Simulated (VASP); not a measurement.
# HfRu (Pm-3m) in VASP: further runs, part 2 of 2

VASP 6.6.1. The steps go on from the part before.

## Step 3: Electric field gradients, PBEsol (17.44 Å³/atom)

INCAR reads:

```
ALGO = Normal
EDIFF = 1E-8
ENCUT = 520
GGA = PS
ISIF = 2
ISMEAR = -1
LASPH = T
LCHARG = F
LEFG = T
LREAL = F
LWAVE = F
NBANDS = 19
NELM = 60
PREC = Accurate
SIGMA = 0.08
```

KPOINTS reads:

```
k-points
0
Gamma
  11 11 11
```

POSCAR reads:

```
HfRu
1.0
    3.2674390773      0.0000000000      0.0000000000
    0.0000000000      3.2674390773      0.0000000000
    0.0000000000      0.0000000000      3.2674390773
Hf Ru
1 1
Direct
    0.0000000000      0.0000000000      0.0000000000
    0.5000000000      0.5000000000      0.5000000000
```

Potentials or basis: VASP PAW PBE potentials, release 64 (Hf_pv, Ru_pv).

Launch:

```
$ cat potpaw_PBE.64/Hf_pv/POTCAR potpaw_PBE.64/Ru_pv/POTCAR > POTCAR
$ mpirun -np 1 vasp_std > vasp.out
```

OUTCAR:

```text
EDIFF = 1E-8
   ENCUT = 520
   GGA = PS
   ISIF = 2
   ISMEAR = -1
   LASPH = T
   LREAL = F
   NELM = 60
   PREC = Accurate

 ion  position               nearest neighbor table
   1  0.000  0.000  0.000-   2 2.83   2 2.83   2 2.83   2 2.83   2 2.83   2 2.83   2 2.83   2 2.83

   2  0.500  0.500  0.500-   1 2.83   1 2.83   1 2.83   1 2.83   1 2.83   1 2.83   1 2.83   1 2.83

  LATTYP: Found a simple cubic cell.
 ALAT       =     3.2674390773

  Lattice vectors:

 A1 = (   3.2674390773,   0.0000000000,   0.0000000000)
 A2 = (   0.0000000000,   3.2674390773,   0.0000000000)
 A3 = (   0.0000000000,   0.0000000000,   3.2674390773)

Analysis of symmetry for initial positions (statically):
=====================================================================
 Subroutine PRICEL returns:
 Original cell was already a primitive cell.

 Routine SETGRP: Setting up the symmetry group for a
 simple cubic supercell.

 Subroutine GETGRP returns: Found 48 space group operations
 (whereof 48 operations were pure point group operations)
[... 715 lines left out ...]
     3.267439077  0.000000000  0.000000000     0.306050083  0.000000000  0.000000000
     0.000000000  3.267439077  0.000000000     0.000000000  0.306050083  0.000000000
     0.000000000  0.000000000  3.267439077     0.000000000  0.000000000  0.306050083

 POSITION                                       TOTAL-FORCE (eV/Angst)
 -----------------------------------------------------------------------------------
      0.00000      0.00000      0.00000         0.000000      0.000000      0.000000
      1.63372      1.63372      1.63372         0.000000      0.000000      0.000000
 -----------------------------------------------------------------------------------
    total drift:                                0.000000      0.000000     -0.000000

  FREE ENERGIE OF THE ION-ELECTRON SYSTEM (eV)
  ---------------------------------------------------
  free  energy   TOTEN  =       -22.1816241370 eV

  energy  without entropy=      -22.1723564796  energy(sigma->0) =      -22.17699031

 Electric field gradients (V/A^2)
---------------------------------------------------------------------
 ion       V_xx      V_yy      V_zz      V_xy      V_xz      V_yz
---------------------------------------------------------------------
   1       0.000    -0.000     0.000    -0.000     0.000    -0.000
   2      -0.000     0.000     0.000     0.000    -0.000     0.000
---------------------------------------------------------------------

 Electric field gradients after diagonalization (V/A^2)
 (convention: |V_zz| > |V_xx| > |V_yy|)
----------------------------------------------------------------------
 ion       V_xx      V_yy      V_zz     asymmetry (V_yy - V_xx)/ V_zz
----------------------------------------------------------------------
   1       0.000     0.000    -0.000       0.071
   2       0.000    -0.000     0.000      -0.028
----------------------------------------------------------------------

           NMR quadrupolar parameters

 Cq : quadrupolar parameter    Cq=e*Q*V_zz/h
 eta: asymmetry parameters     (V_yy - V_xx)/ V_zz
 Q  : nuclear electric quadrupole moment in mb (millibarn)
----------------------------------------------------------------------
 ion       Cq(MHz)       eta       Q (mb)
----------------------------------------------------------------------
   1      -0.000       0.071       1.000
   2       0.000      -0.028       1.000
----------------------------------------------------------------------
```

OSZICAR:

```text
N       E                     dE             d eps       ncg     rms          rms(c)
DAV:   1     0.162389317882E+03    0.16239E+03   -0.14255E+04  2128   0.128E+03
DAV:   2    -0.190922642980E+02   -0.18148E+03   -0.17730E+03  2403   0.360E+02
DAV:   3    -0.232011572167E+02   -0.41089E+01   -0.40796E+01  2480   0.497E+01
DAV:   4    -0.232350709156E+02   -0.33914E-01   -0.33901E-01  2589   0.457E+00
DAV:   5    -0.232355162329E+02   -0.44532E-03   -0.44529E-03  2467   0.474E-01    0.615E+01
DAV:   6    -0.224885515410E+02    0.74696E+00   -0.27622E+00  2324   0.117E+01    0.305E+01
DAV:   7    -0.229446616383E+02   -0.45611E+00   -0.76002E+00  2316   0.122E+01    0.235E+01
DAV:   8    -0.221858705505E+02    0.75879E+00   -0.44452E+00  2222   0.110E+01    0.354E+00
DAV:   9    -0.221822408864E+02    0.36297E-02   -0.66584E-02  2416   0.203E+00    0.266E+00
DAV:  10    -0.221816265098E+02    0.61438E-03   -0.23874E-03  2517   0.249E-01    0.312E-01
DAV:  11    -0.221816284428E+02   -0.19330E-05   -0.13809E-04  2491   0.715E-02    0.928E-02
DAV:  12    -0.221816241511E+02    0.42917E-05   -0.20357E-05  2520   0.217E-02    0.157E-02
DAV:  13    -0.221816241663E+02   -0.15256E-07   -0.12989E-06  2685   0.751E-03    0.181E-03
DAV:  14    -0.221816240736E+02    0.92705E-07   -0.28962E-08  2510   0.130E-03    0.480E-03
DAV:  15    -0.221816241311E+02   -0.57480E-07   -0.86103E-09  1576   0.757E-04    0.118E-03
DAV:  16    -0.221816241370E+02   -0.58867E-08   -0.12463E-09  1508   0.263E-04
   1 F= -.22181624E+02 E0= -.22176990E+02  d E =-.926766E-02
```

stdout:

```text
POSCAR found type information on POSCAR HfRu
 POSCAR found :  2 types and       2 ions
 scaLAPACK will be used
 -----------------------------------------------------------------------------
|                                                                             |
|                                                                             |
|     You enforced a specific xc type in the INCAR file but a different       |
|     I HOPE YOU KNOW WHAT YOU ARE DOING!                                     |
|                                                                             |
 -----------------------------------------------------------------------------

 LDA part: xc-table for (Slater+PW92), standard interpolation
 POSCAR, INCAR and KPOINTS ok, starting setup
 FFT: planning ... GRIDC
 FFT: planning ... GRID_SOFT
 FFT: planning ... GRID
 WAVECAR not read
 entering main loop
ion   1

ion   2
```

Run time: 24 s. Hardware: 1 thread of Intel Xeon 8259CL, shared host; peak memory 0.16 GiB.

What came out:

| Property | Result |
| --- | --- |
| Free energy | -22.1816 eV |
| Pressure | -11.2 GPa |
| Band gap on the k mesh | zero (bands 12 and 13 overlap by 1.09 eV) |
| Largest electric field gradient by atom | under 0.05 V/Å² on every atom |

Caveat: the cell stands under tension; the PAW data sets were made with another functional, which shifts forces and pressure a little; spin-orbit coupling is left out, which moves the levels of the heavy elements.

## Step 4: Electric field gradients, PBEsol (16.10 Å³/atom)

This run uses another cell than the first one, of 16.10 Å³/atom.

INCAR reads:

```
ALGO     = Normal         # electronic algorithm
EDIFF    = 1E-8           # SCF threshold, eV
ENCUT    = 520            # plane-wave cutoff, eV
GGA      = PS             # functional
ISIF     = 2              # what is computed and relaxed
ISMEAR   = -1             # smearing method
LASPH    = T              # aspherical terms in the spheres
LCHARG   = F              # write CHGCAR
LEFG     = T            
LREAL    = F              # projectors in reciprocal space
LWAVE    = F              # write WAVECAR
NBANDS   = 19             # bands
NELM     = 60             # most SCF steps
PREC     = Accurate       # precision mode
SIGMA    = 0.08           # smearing width, eV
```

KPOINTS is that of step 3.

POSCAR reads:

```
HfRu
1.0
    3.1814135759      0.0000000000      0.0000000000
    0.0000000000      3.1814135759      0.0000000000
    0.0000000000      0.0000000000      3.1814135759
Hf Ru
1 1
Direct
    0.0000000000      0.0000000000      0.0000000000
    0.5000000000      0.5000000000      0.5000000000
```

Potentials or basis: VASP PAW PBE potentials, release 64 (Hf_pv, Ru_pv).

Launch:

```
$ cat potpaw_PBE.64/Hf_pv/POTCAR potpaw_PBE.64/Ru_pv/POTCAR > POTCAR
$ mpirun -np 1 vasp_std > vasp.out
```

OUTCAR:

```text
EDIFF = 1E-8
   ENCUT = 520
   GGA = PS
   ISIF = 2
   ISMEAR = -1
   LASPH = T
   LREAL = F
   NELM = 60
   PREC = Accurate

 ion  position               nearest neighbor table
   1  0.000  0.000  0.000-   2 2.76   2 2.76   2 2.76   2 2.76   2 2.76   2 2.76   2 2.76   2 2.76

   2  0.500  0.500  0.500-   1 2.76   1 2.76   1 2.76   1 2.76   1 2.76   1 2.76   1 2.76   1 2.76

  LATTYP: Found a simple cubic cell.
 ALAT       =     3.1814135759

  Lattice vectors:

 A1 = (   3.1814135759,   0.0000000000,   0.0000000000)
 A2 = (   0.0000000000,   3.1814135759,   0.0000000000)
 A3 = (   0.0000000000,   0.0000000000,   3.1814135759)

[... 739 lines left out ...]
  free  energy   TOTEN  =       -22.2447590483 eV

  energy  without entropy=      -22.2334203552  energy(sigma->0) =      -22.23908970

 Electric field gradients (V/A^2)
---------------------------------------------------------------------
 ion       V_xx      V_yy      V_zz      V_xy      V_xz      V_yz
---------------------------------------------------------------------
   1      -0.000     0.000    -0.000    -0.000     0.000     0.000
   2       0.000     0.000     0.000     0.000     0.000     0.000
---------------------------------------------------------------------

 Electric field gradients after diagonalization (V/A^2)
 (convention: |V_zz| > |V_xx| > |V_yy|)
----------------------------------------------------------------------
 ion       V_xx      V_yy      V_zz     asymmetry (V_yy - V_xx)/ V_zz
----------------------------------------------------------------------
   1      -0.000    -0.000     0.000       0.111
   2       0.000     0.000     0.000      -0.333
----------------------------------------------------------------------

           NMR quadrupolar parameters

 Cq : quadrupolar parameter    Cq=e*Q*V_zz/h
 eta: asymmetry parameters     (V_yy - V_xx)/ V_zz
 Q  : nuclear electric quadrupole moment in mb (millibarn)
----------------------------------------------------------------------
 ion       Cq(MHz)       eta       Q (mb)
----------------------------------------------------------------------
   1       0.000       0.111       1.000
   2       0.000      -0.333       1.000
----------------------------------------------------------------------
```

It took 35 s on 1 thread of Intel Xeon 8259CL, shared host; peak memory 0.16 GiB.

What came out:

```
Free energy                             : -22.2448 eV
Pressure                                : 4.6 GPa
Band gap on the k mesh                  : zero (bands 12 and 13 overlap by 1.46 eV)
Largest electric field gradient by atom : under 0.05 V/Å² on every atom
```

Caveat: the cell stands under pressure; the PAW data sets were made with another functional, which shifts forces and pressure a little; spin-orbit coupling is left out, which moves the levels of the heavy elements.
